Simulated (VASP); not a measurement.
# YbCu2Si2 (I4/mmm) in VASP: single point with PBEsol+U

Aim: the single point of YbCu2Si2 with PBEsol+U.

Program: VASP 6.6.1. These are calculated values, not measurements. Logs are shortened: lines on timing, memory, paths and dates and some standing lists are left out, and cuts for length are marked.

## (1) The cell of the first run

It takes space group I4/mmm (No. 139, tetragonal). The conventional cell has a = 3.952 Å, b = 3.952 Å, c = 9.838 Å, α = 90.00°, β = 90.00°, γ = 90.00°. Within 4.0 Å of Yb (site symmetry 4/mmm) lie 10 Si at 3.03 to 3.75 Å and 8 Cu at 3.15 Å and 4 Yb at 3.95 Å. Si (site symmetry 4mm) has 1 Si at 2.34 Å and 4 Cu at 2.36 Å and 4 Yb at 3.03 Å within 3.1 Å. Within 3.2 Å of Cu (site symmetry -4m2) lie 4 Si at 2.36 Å and 4 Cu at 2.79 Å and 4 Yb at 3.15 Å.

## (2) Single point, PBEsol+U

INCAR reads:

```
SYSTEM = YbCu2Si2
PREC = Accurate ; ENCUT = 600
EDIFF = 1E-6 ; ISMEAR = 0
SIGMA = 0.1 ; LREAL = .False.
LASPH = .True. ; NELM = 200
ALGO = Normal ; ISIF = 2
LWAVE = .False. ; LCHARG = .True.
LMAXMIX = 6 ; LDAU = .True.
LDAUTYPE = 2 ; LDAUL = 3 -1 -1
LDAUU = 4 0 0 ; LDAUJ = 0 0 0
LDAUPRINT = 1 ; GGA = PS
LELF = .True. ; LVHAR = .True.
NBANDS = 35 ; GGA_COMPAT = .False.
```

KPOINTS reads:

```
Automatic mesh
0
Gamma
  12 12 12
  0 0 0
```

POSCAR reads:

```
YbCu2Si2
1.0
   -1.9761012969      1.9761012969      4.9187735788
    1.9761012969     -1.9761012969      4.9187735788
    1.9761012969      1.9761012969     -4.9187735788
Yb Si Cu
1 2 2
Direct
    0.0000000000      0.0000000000      0.0000000000
    0.6186991941      0.6186991941      0.0000000000
    0.3813008059      0.3813008059      0.0000000000
    0.7500000000      0.2500000000      0.5000000000
    0.2500000000      0.7500000000      0.5000000000
```

Potentials or basis: VASP PAW PBE potentials, release 64 (Yb, Si, Cu).

The run is started by

```console
> cat potpaw_PBE.64/Yb/POTCAR potpaw_PBE.64/Si/POTCAR potpaw_PBE.64/Cu/POTCAR > POTCAR
> mpirun -np 1 vasp_std > vasp.out
```

OUTCAR:

```text
SYSTEM = YbCu2Si2
   PREC = Accurate
   ENCUT = 600
   EDIFF = 1E-6
   ISMEAR = 0
   LREAL = .False.
   LASPH = .True.
   NELM = 200
   ISIF = 2
   GGA = PS

 ion  position               nearest neighbor table
   1  0.000  0.000  0.000-   2 3.03   2 3.03   2 3.03   3 3.03   2 3.03   3 3.03   3 3.03   3 3.03
                             5 3.15   4 3.15   5 3.15   4 3.15   4 3.15   4 3.15   5 3.15   5 3.15
   2  0.619  0.619  0.000-   3 2.34   4 2.36   5 2.36   4 2.36   5 2.36   1 3.03   1 3.03   1 3.03
                             1 3.03
   3  0.381  0.381  0.000-   2 2.34   4 2.36   5 2.36   5 2.36   4 2.36   1 3.03   1 3.03   1 3.03
                             1 3.03
   4  0.750  0.250  0.500-   3 2.36   2 2.36   3 2.36   2 2.36   1 3.15   1 3.15   1 3.15   1 3.15

   5  0.250  0.750  0.500-   3 2.36   2 2.36   3 2.36   2 2.36   1 3.15   1 3.15   1 3.15   1 3.15

  LATTYP: Found a body centered tetragonal cell.
 ALAT       =     3.9522025938
 C/A-ratio  =     2.4891302822

  Lattice vectors:

 A1 = (  -1.9761012969,   1.9761012969,   4.9187735788)
 A2 = (   1.9761012969,  -1.9761012969,   4.9187735788)
 A3 = (   1.9761012969,   1.9761012969,  -4.9187735788)

Analysis of symmetry for initial positions (statically):
=====================================================================
 Subroutine PRICEL returns:
 Original cell was already a primitive cell.

 Routine SETGRP: Setting up the symmetry group for a
 body centered tetragonal supercell.

 Subroutine GETGRP returns: Found 16 space group operations
 (whereof 16 operations were pure point group operations)
 out of a pool of 16 trial point group operations.

The static configuration has the point symmetry D_4h.

Analysis of symmetry for dynamics (positions and initial velocities):
=====================================================================
 Subroutine PRICEL returns:
 Original cell was already a primitive cell.

 Routine SETGRP: Setting up the symmetry group for a
 body centered tetragonal supercell.

 Subroutine GETGRP returns: Found 16 space group operations
 (whereof 16 operations were pure point group operations)
 out of a pool of 16 trial point group operations.

The dynamic configuration has the point symmetry D_4h.

 Subroutine INISYM returns: Found 16 space group operations
 (whereof 16 operations are pure point group operations),
 and found     1 'primitive' translations

----------------------------------------------------------------------------------------

                                     Primitive cell

  volume of cell :      76.8308

  direct lattice vectors                    reciprocal lattice vectors
    -1.976101297  1.976101297  4.918773579     0.000000000  0.253023466  0.101651355
     1.976101297 -1.976101297  4.918773579     0.253023466  0.000000000  0.101651355
     1.976101297  1.976101297 -4.918773579     0.253023466  0.253023466  0.000000000

  length of vectors
     5.657233086  5.657233086  5.657233086     0.272679065  0.272679065  0.357829218

  position of ions in fractional coordinates (direct lattice)
     0.000000000  0.000000000  0.000000000
     0.618699194  0.618699194  0.000000000
     0.381300806  0.381300806  0.000000000
     0.750000000  0.250000000  0.500000000
     0.250000000  0.750000000  0.500000000
[... 105 lines left out ...]
 LDA+U is selected, type is set to LDAUTYPE =  2
   angular momentum for each species LDAUL =     3   -1   -1
   U (eV)           for each species LDAUU =   4.0  0.0  0.0
   J (eV)           for each species LDAUJ =   0.0  0.0  0.0
   GGA     = PS    functional components
   LHFCALC =     F    Hartree Fock is set to
   AEXX    =    0.0000 exact exchange contribution
   IVDW    =     0    specifies the selected vdW correction
   LEPSILON=     F    determine dielectric tensor
   LRPA    =     F    only Hartree local field effects (RPA)
 non-spin polarized calculation
 Gauss-broadening in eV      SIGMA  =   0.10
  energy-cutoff  :      600.00
  volume of cell :       76.83
 maximum number of plane-waves:      2596
 NGX is ok and might be reduce to    48
   NGX = 23   NGY = 23   NGZ = 23

atom =   1  type =  1  l = 3

 onsite density matrix

spin component  1

  0.9772 -0.0000  0.0056 -0.0000  0.0000  0.0000 -0.0000
 -0.0000  0.9642 -0.0000  0.0000  0.0000 -0.0000  0.0000
  0.0056 -0.0000  0.9809  0.0000  0.0000 -0.0000 -0.0000
 -0.0000  0.0000  0.0000  0.9806 -0.0000  0.0000 -0.0000
  0.0000  0.0000  0.0000 -0.0000  0.9809 -0.0000 -0.0056
  0.0000 -0.0000 -0.0000  0.0000 -0.0000  0.9704  0.0000
 -0.0000  0.0000 -0.0000 -0.0000 -0.0056  0.0000  0.9772

spin component  2

  0.9772 -0.0000  0.0056 -0.0000  0.0000  0.0000 -0.0000
 -0.0000  0.9642 -0.0000  0.0000  0.0000 -0.0000  0.0000
  0.0056 -0.0000  0.9809  0.0000  0.0000 -0.0000 -0.0000
 -0.0000  0.0000  0.0000  0.9806 -0.0000  0.0000 -0.0000
  0.0000  0.0000  0.0000 -0.0000  0.9809 -0.0000 -0.0056
  0.0000 -0.0000 -0.0000  0.0000 -0.0000  0.9704  0.0000
 -0.0000  0.0000 -0.0000 -0.0000 -0.0056  0.0000  0.9772

 occupancies and eigenvectors

  o =  0.9642  v =  0.0000  1.0000  0.0000 -0.0000  0.0000 -0.0000 -0.0000  0.0000  0.0000  0.0000  0.0000  0.0000  0.0000  0.0000      0.0000  0.0000  0.0000  0.0000  0.0000  0.0000  0.0000  0.0000  0.0000  0.0000  0.0000  0.0000  0.0000  0.0000
  o =  0.9642  v =  0.0000  0.0000  0.0000  0.0000  0.0000  0.0000  0.0000  0.0000  1.0000  0.0000 -0.0000  0.0000 -0.0000 -0.0000      0.0000  0.0000  0.0000  0.0000  0.0000  0.0000  0.0000  0.0000  0.0000  0.0000  0.0000  0.0000  0.0000  0.0000
  o =  0.9704  v =  0.0000 -0.0000  0.0000 -0.0000  0.0000 -1.0000  0.0000  0.0000  0.0000  0.0000  0.0000  0.0000  0.0000  0.0000      0.0000  0.0000  0.0000  0.0000  0.0000  0.0000  0.0000  0.0000  0.0000  0.0000  0.0000  0.0000  0.0000  0.0000
  o =  0.9704  v =  0.0000  0.0000  0.0000  0.0000  0.0000  0.0000  0.0000  0.0000 -0.0000  0.0000 -0.0000  0.0000 -1.0000  0.0000      0.0000  0.0000  0.0000  0.0000  0.0000  0.0000  0.0000  0.0000  0.0000  0.0000  0.0000  0.0000  0.0000  0.0000
  o =  0.9732  v =  0.0000  0.0000  0.0000  0.0000  0.0000  0.0000  0.0000 -0.8088  0.0000  0.5881 -0.0000  0.0000  0.0000 -0.0000      0.0000  0.0000  0.0000  0.0000  0.0000  0.0000  0.0000  0.0000  0.0000  0.0000  0.0000  0.0000  0.0000  0.0000
  o =  0.9732  v = -0.8088  0.0000  0.5881 -0.0000  0.0000  0.0000 -0.0000  0.0000  0.0000  0.0000  0.0000  0.0000  0.0000  0.0000      0.0000  0.0000  0.0000  0.0000  0.0000  0.0000  0.0000  0.0000  0.0000  0.0000  0.0000  0.0000  0.0000  0.0000
  o =  0.9732  v =  0.0000 -0.0000  0.0000  0.0000 -0.5881 -0.0000 -0.8088  0.0000  0.0000  0.0000  0.0000  0.0000  0.0000  0.0000      0.0000  0.0000  0.0000  0.0000  0.0000  0.0000  0.0000  0.0000  0.0000  0.0000  0.0000  0.0000  0.0000  0.0000
  o =  0.9732  v =  0.0000  0.0000  0.0000  0.0000  0.0000  0.0000  0.0000  0.0000 -0.0000  0.0000  0.0000 -0.5881 -0.0000 -0.8088      0.0000  0.0000  0.0000  0.0000  0.0000  0.0000  0.0000  0.0000  0.0000  0.0000  0.0000  0.0000  0.0000  0.0000
  o =  0.9806  v =  0.0000  0.0000  0.0000  0.0000  0.0000  0.0000  0.0000  0.0000  0.0000  0.0000  1.0000 -0.0000 -0.0000  0.0000      0.0000  0.0000  0.0000  0.0000  0.0000  0.0000  0.0000  0.0000  0.0000  0.0000  0.0000  0.0000  0.0000  0.0000
  o =  0.9806  v =  0.0000  0.0000  0.0000  1.0000 -0.0000 -0.0000  0.0000  0.0000  0.0000  0.0000  0.0000  0.0000  0.0000  0.0000      0.0000  0.0000  0.0000  0.0000  0.0000  0.0000  0.0000  0.0000  0.0000  0.0000  0.0000  0.0000  0.0000  0.0000
  o =  0.9849  v =  0.0000  0.0000  0.0000 -0.0000 -0.8088  0.0000  0.5881  0.0000  0.0000  0.0000  0.0000  0.0000  0.0000  0.0000      0.0000  0.0000  0.0000  0.0000  0.0000  0.0000  0.0000  0.0000  0.0000  0.0000  0.0000  0.0000  0.0000  0.0000
  o =  0.9849  v =  0.0000  0.0000  0.0000  0.0000  0.0000  0.0000  0.0000  0.5881  0.0000  0.8088 -0.0000  0.0000  0.0000 -0.0000      0.0000  0.0000  0.0000  0.0000  0.0000  0.0000  0.0000  0.0000  0.0000  0.0000  0.0000  0.0000  0.0000  0.0000
  o =  0.9849  v =  0.5881  0.0000  0.8088 -0.0000  0.0000  0.0000 -0.0000  0.0000  0.0000  0.0000  0.0000  0.0000  0.0000  0.0000      0.0000  0.0000  0.0000  0.0000  0.0000  0.0000  0.0000  0.0000  0.0000  0.0000  0.0000  0.0000  0.0000  0.0000
  o =  0.9849  v =  0.0000  0.0000  0.0000  0.0000  0.0000  0.0000  0.0000  0.0000  0.0000  0.0000 -0.0000 -0.8088  0.0000  0.5881      0.0000  0.0000  0.0000  0.0000  0.0000  0.0000  0.0000  0.0000  0.0000  0.0000  0.0000  0.0000  0.0000  0.0000

 number of electron      54.0000004 magnetization

 Free energy of the ion-electron system (eV)
  ---------------------------------------------------
  ext. energy  EPLUGINS =         0.00000000
  ---------------------------------------------------
  free energy    TOTEN  =       -25.99381815 eV

  energy without entropy =      -25.98456347  energy(sigma->0) =      -25.98919081

 E-fermi :   6.5102     XC(G=0): -11.7739

 val. band max:        6.4993736520   @ k =   0.0833   0.0833   0.0833
 cond. band min:       6.5152646095   @ k =  -0.3333   0.4167   0.3333
 fundamental gap:      0.0158909575
 Fermi energy:         6.5102411875

 k-point     1 :       0.0000    0.0000    0.0000
  band No.  band energies     occupation
      1     -43.6487      2.00000
      2     -16.1215      2.00000
      3     -16.0830      2.00000
      4     -16.0830      2.00000
      5      -4.6268      2.00000
      6      -0.3185      2.00000
[... 901 lines left out ...]
     34      12.6449      0.00000
     35      13.4319      0.00000

 [... further k-points ...]

------------------------ aborting loop because EDIFF is reached ----------------------------------------

  FORCE on cell =-STRESS in cart. coord.  units (eV):
  Direction    XX          YY          ZZ          XY          YZ          ZX
  --------------------------------------------------------------------------------------
  -------------------------------------------------------------------------------------
  Total       -0.0615455     -0.0615455     -0.0303277      0.0000000      0.0000000      0.0000000
  in kB       -1.2834289     -1.2834289     -0.6324324      0.0000000      0.0000000      0.0000000
  external PRESSURE =      -1.0664301 kB  Pullay stress =       0.0000000 kB

 VOLUME and BASIS-vectors are now :
 -----------------------------------------------------------------------------
  energy-cutoff  :      600.00
  volume of cell :       76.83
      direct lattice vectors                 reciprocal lattice vectors
    -1.976101297  1.976101297  4.918773579     0.000000000  0.253023466  0.101651355
     1.976101297 -1.976101297  4.918773579     0.253023466  0.000000000  0.101651355
     1.976101297  1.976101297 -4.918773579     0.253023466  0.253023466  0.000000000

 POSITION                                       TOTAL-FORCE (eV/Angst)
 -----------------------------------------------------------------------------------
      0.00000      0.00000      0.00000        -0.000000     -0.000000      0.000000
      0.00000      0.00000      6.08648         0.000000      0.000000     -0.056633
      0.00000      0.00000      3.75106         0.000000      0.000000      0.056633
     -0.00000      1.97610      2.45939        -0.000000     -0.000000     -0.000000
      1.97610     -0.00000      2.45939        -0.000000     -0.000000     -0.000000
 -----------------------------------------------------------------------------------
    total drift:                                0.000000     -0.000000      0.000000

  FREE ENERGIE OF THE ION-ELECTRON SYSTEM (eV)
  ---------------------------------------------------
  free  energy   TOTEN  =       -25.9938181496 eV

  energy  without entropy=      -25.9845634684  energy(sigma->0) =      -25.98919081
```

Run time: 80 min. Hardware: 1 thread of Intel Xeon 8259CL, shared host; peak memory 0.78 GiB.

Results:

```
Free energy            : -25.9938 eV
Pressure               : -0.1 GPa
Largest force          : 0.057 eV/Å
Band gap on the k mesh : zero (bands 27 and 28 overlap by 1.87 eV)
```

Forces in eV/Å, atoms in the order of the input:
```
Yb   0.000  0.000  0.000
Si   0.000  0.000 -0.057
Si   0.000  0.000  0.057
Cu   0.000  0.000  0.000
Cu   0.000  0.000  0.000
```

Levels at points of the mesh, in eV from the Fermi level:
```tsv
k point	band 24	band 25	band 26	band 27	band 28	band 29	band 30	band 31
(0.00, 0.00, 0.00)	-0.59	-0.59	-0.57	0.19	1.28	1.28	2.90	3.94
(0.50, 0.00, 0.00)	-0.59	-0.59	-0.55	0.75	1.26	1.99	3.25	3.66
(0.50, 0.50, 0.00)	-0.62	-0.62	-0.61	-0.57	-0.56	2.71	3.29	3.38
(0.50, 0.50, 0.50)	-0.42	-0.42	-0.17	0.21	2.45	2.85	2.85	3.47
```

Eigenvalues of the final occupation matrices:
| site | spin | trace | eigenvalues |
| --- | --- | --- | --- |
| site 1 f | 1 | 6.83 | 0.96 0.97 0.97 0.97 0.98 0.98 0.98 |
| site 1 f | 2 | 6.83 | 0.96 0.97 0.97 0.97 0.98 0.98 0.98 |

Caveat: the PAW data sets were made with another functional, which shifts forces and pressure a little; spin-orbit coupling is left out, which moves the levels of the heavy elements; U without spin polarisation on a metal has little footing.
